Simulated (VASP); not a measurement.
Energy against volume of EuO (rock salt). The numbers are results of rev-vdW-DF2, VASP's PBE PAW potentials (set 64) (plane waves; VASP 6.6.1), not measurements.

The 4f electrons are frozen in the core of the lanthanide potential, so 4f levels, which can set the real gap, and their magnetism are missing.

| V (Å³/atom) | E (eV/atom) |
|---|---|
| 14.143 | -4.97840 |
| 14.595 | -4.99636 |
| 15.046 | -5.00213 |
| 15.497 | -4.99758 |
| 15.949 | -4.98437 |

Fit a third-order Birch-Murnaghan equation of state.

- volume per atom: 15.06 Å³/atom
- bulk modulus: 121 GPa
- pressure derivative of the bulk modulus: 4.67
- lattice constant a: 4.939 Å

Measured: a 5.127 Å at 10 K (computed value off by -3.7 %), as given by Steeneken et al., (2012), arXiv:1203.6771. The calculation is for a static lattice, while the measured a holds thermal and zero-point effects, which are part of the difference.

The compound is EuO in the rock salt structure. It was relaxed first, which changed the volume by -11 %.
